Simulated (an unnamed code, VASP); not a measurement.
# Cross-check of Si (Fd-3m) between VASP and the unnamed code, part 2 of 2

One calculation is typed for both programs; each brings its own data sets. How far apart do they land? Of the first pair: The structure shown is the start of the unnamed-code relaxation below; VASP solves that cell, so the two are compared at the walk's first step.

VASP 6.6.1 and the unnamed code.

So far. Step 3 (VASP: single point, LDA, start cell, pair 1): The run ends at a pressure of -0.02 GPa.

**4. Differences**

Known differences besides the potentials themselves: fixed occupations in the unnamed code, narrow Gaussian smearing in VASP; the cutoff is 420 eV in the unnamed code and 400 eV in VASP (PREC = Accurate, projectors in real space); VASP's log shows a relativistic correction to its local exchange, the unnamed code's none. Total energies have different zeros and are not compared.

The largest component of a force difference here is 23 meV/Å.

**5. The unnamed code: relaxation, LDA**

This run makes the geometry at which the two programs are then compared.

The structure compared here is the end of the unnamed-code relaxation.

This is the run of step 2 again, met here at its other cell.

**6. VASP: single point, LDA, relaxed atoms in a fixed cell, pair 2**

The same cell, functional (in two slightly different forms) and mesh now go to VASP, with its own data sets.

INCAR

```
SYSTEM = Si
PREC = Accurate
ENCUT = 400
EDIFF = 1E-06
NELM = 120
ISMEAR = 0
SIGMA = 0.01
LREAL = Auto
ALGO = Normal
GGA = PW92
NBANDS = 176
LORBIT = 11
LWAVE = .FALSE.
LCHARG = .FALSE.
ISIF = 2
ISYM = 2
LASPH = .TRUE.
GGA_COMPAT = .FALSE.
EFERMI = MIDGAP
NCORE = 2
```

POSCAR

```
Si
1.0
   10.8039609200      0.0000000000      0.0000000000
    0.0000000000     10.8039609200      0.0000000000
    0.0000000000      0.0000000000     10.8039609200
Si
64
Direct
    0.9999415083      0.9999415083      0.2499415083
    0.9999415083      0.2499415083      0.9999415083
    0.2499415083      0.9999415083      0.9999415083
    0.2499415083      0.2499415083      0.2499415083
    0.1250584917      0.1250584917      0.3750584917
    0.1250584917      0.3750584917      0.1250584917
    0.3750584917      0.1250584917      0.1250584917
    0.3750584917      0.3750584917      0.3750584917
    0.9999415083      0.9999415083      0.7499415083
    0.9999415083      0.2499415083      0.4999415083
    0.2499415083      0.9999415083      0.4999415083
    0.2499415083      0.2499415083      0.7499415083
    0.1250584917      0.1250584917      0.8750584917
    0.1250584917      0.3750584917      0.6250584917
    0.3750584917      0.1250584917      0.6250584917
    0.3750584917      0.3750584917      0.8750584917
    0.9999415083      0.4999415083      0.2499415083
    0.9999415083      0.7499415083      0.9999415083
    0.2499415083      0.4999415083      0.9999415083
    0.2499415083      0.7499415083      0.2499415083
    0.1250584917      0.6250584917      0.3750584917
    0.1250584917      0.8750584917      0.1250584917
    0.3750584917      0.6250584917      0.1250584917
    0.3750584917      0.8750584917      0.3750584917
    0.9999415083      0.4999415083      0.7499415083
    0.9999415083      0.7499415083      0.4999415083
    0.2499415083      0.4999415083      0.4999415083
    0.2499415083      0.7499415083      0.7499415083
    0.1250584917      0.6250584917      0.8750584917
    0.1250584917      0.8750584917      0.6250584917
    0.3750584917      0.6250584917      0.6250584917
    0.3750584917      0.8750584917      0.8750584917
    0.4999415083      0.9999415083      0.2499415083
    0.4999415083      0.2499415083      0.9999415083
    0.7499415083      0.9999415083      0.9999415083
    0.7499415083      0.2499415083      0.2499415083
    0.6250584917      0.1250584917      0.3750584917
    0.6250584917      0.3750584917      0.1250584917
    0.8750584917      0.1250584917      0.1250584917
    0.8750584917      0.3750584917      0.3750584917
    0.4999415083      0.9999415083      0.7499415083
    0.4999415083      0.2499415083      0.4999415083
    0.7499415083      0.9999415083      0.4999415083
    0.7499415083      0.2499415083      0.7499415083
    0.6250584917      0.1250584917      0.8750584917
    0.6250584917      0.3750584917      0.6250584917
    0.8750584917      0.1250584917      0.6250584917
    0.8750584917      0.3750584917      0.8750584917
    0.4999415083      0.4999415083      0.2499415083
    0.4999415083      0.7499415083      0.9999415083
    0.7499415083      0.4999415083      0.9999415083
    0.7499415083      0.7499415083      0.2499415083
    0.6250584917      0.6250584917      0.3750584917
    0.6250584917      0.8750584917      0.1250584917
    0.8750584917      0.6250584917      0.1250584917
    0.8750584917      0.8750584917      0.3750584917
    0.4999415083      0.4999415083      0.7499415083
    0.4999415083      0.7499415083      0.4999415083
    0.7499415083      0.4999415083      0.4999415083
    0.7499415083      0.7499415083      0.7499415083
    0.6250584917      0.6250584917      0.8750584917
    0.6250584917      0.8750584917      0.6250584917
    0.8750584917      0.6250584917      0.6250584917
    0.8750584917      0.8750584917      0.8750584917
```

KPOINTS

```
Points of the shifted mesh
1
Reciprocal
 0.2500000000  0.2500000000  0.2500000000 1
```

The projector-augmented-wave data sets are Si (LDA family, release 64).

On the command line:

```sh
mpirun -np 8 vasp_std
```

Numbers of over 12 decimals in the logs are rounded to 6 here.

Output:

```text
[banner, memory and clock lines left out]
running    8 mpi-ranks, on    1 nodes
[...]
[... a notice as in an earlier step ...]

 LDA part: xc-table for (Slater(with rela. corr.)+PW92), standard interpolation
 POSCAR, INCAR and KPOINTS ok, starting setup
[...]
entering main loop
       N       E                     dE             d eps       ncg     rms          rms(c)
DAV:   1     0.525494661119E+03    0.52549E+03   -0.83209E+04   352   0.979E+02
DAV:   2    -0.330901170770E+03   -0.85640E+03   -0.80433E+03   424   0.166E+02
DAV:   3    -0.388248005907E+03   -0.57347E+02   -0.56366E+02   432   0.394E+01
DAV:   4    -0.389869014074E+03   -0.16210E+01   -0.16112E+01   432   0.772E+00
[...]
DAV:  10    -0.381177223954E+03   -0.18811E-03   -0.46483E-04   440   0.425E-02    0.247E-01
DAV:  11    -0.381177436627E+03   -0.21267E-03   -0.30124E-04   384   0.330E-02    0.537E-02
DAV:  12    -0.381177437458E+03   -0.83150E-06   -0.72393E-06   448   0.583E-03
   1 F= -.38117744E+03 E0= -.38117744E+03  d E =0.000000E+00
```

Parts of OUTCAR (step 6):

```text
  Total       -0.1444514     -0.1444514     -0.1444514     -9.1564537     -9.1564537     -9.1564537
  in kB       -0.1835199     -0.1835199     -0.1835199    -11.6329235    -11.6329235    -11.6329235
  external PRESSURE =      -0.1835199 kB  Pullay stress =       0.0000000 kB

 POSITION                                       TOTAL-FORCE (eV/Angst)
 -----------------------------------------------------------------------------------
     10.80333     10.80333      2.70036        -0.006765     -0.006765     -0.006765
     10.80333      2.70036     10.80333        -0.006765     -0.006765     -0.006765
      2.70036     10.80333     10.80333        -0.006765     -0.006765     -0.006765
      2.70036      2.70036      2.70036        -0.006765     -0.006765     -0.006765
      1.35113      1.35113      4.05212         0.006765      0.006765      0.006765
      1.35113      4.05212      1.35113         0.006765      0.006765      0.006765
      4.05212      1.35113      1.35113         0.006765      0.006765      0.006765
      4.05212      4.05212      4.05212         0.006765      0.006765      0.006765
     10.80333     10.80333      8.10234        -0.006765     -0.006765     -0.006765
     10.80333      2.70036      5.40135        -0.006765     -0.006765     -0.006765
      2.70036     10.80333      5.40135        -0.006765     -0.006765     -0.006765
      2.70036      2.70036      8.10234        -0.006765     -0.006765     -0.006765
      1.35113      1.35113      9.45410         0.006765      0.006765      0.006765
      1.35113      4.05212      6.75311         0.006765      0.006765      0.006765
[...]
-----------------------------------------------------------------------------------
    total drift:                                0.000003      0.000003      0.000002

  FREE ENERGIE OF THE ION-ELECTRON SYSTEM (eV)
  ---------------------------------------------------
  free  energy   TOTEN  =      -381.1774374584 eV

  energy  without entropy=     -381.1774374584  energy(sigma->0) =     -381.17743746

[... 2 parts as in an earlier step ...]
```

The run ends at a pressure of -0.02 GPa, with forces up to 0.012 eV/Å.

**7. Side by side**

Both answers:

```csv
quantity,unnamed code,VASP,difference
gap on the k mesh (eV),1.055,1.056,0.000
```

A gap on the mesh is an upper bound, since the band edges may lie between its points.

**8. Results**

```json
{"r.m.s. force difference (single point, LDA, start cell, pair 1)": "23 meV/Å", "difference in gap on the k mesh (single point, LDA, relaxed atoms in a fixed cell, pair 2)": "-1.3e-4 eV"}
```

What this shows: The r.m.s. force difference is 23 meV/Å (single point, LDA, start cell, pair 1), beyond the 12 meV/Å picked in this series as the mark of a large difference. What causes the difference of the single point, LDA, start cell, pair 1 pair stays open here. Such differences can come from data sets, numerical settings and the points named under the comparisons, not from the functional's error against experiment.

[Lines on the potential files, build, host, timing and source positions are cut from VASP's logs without a mark.]

[Logs are printed without paths, hosts, clocks, repeated set-up lines and the standing remarks that a program may print on its own settings, such as how far it seeks lower states.]

[Hosts, paths, dates, database ids (printed as entryN), source tags and the programs' standing remarks are cut or masked in the printed files.]

[VASP runs that did not converge can be left out without a line of their own.]
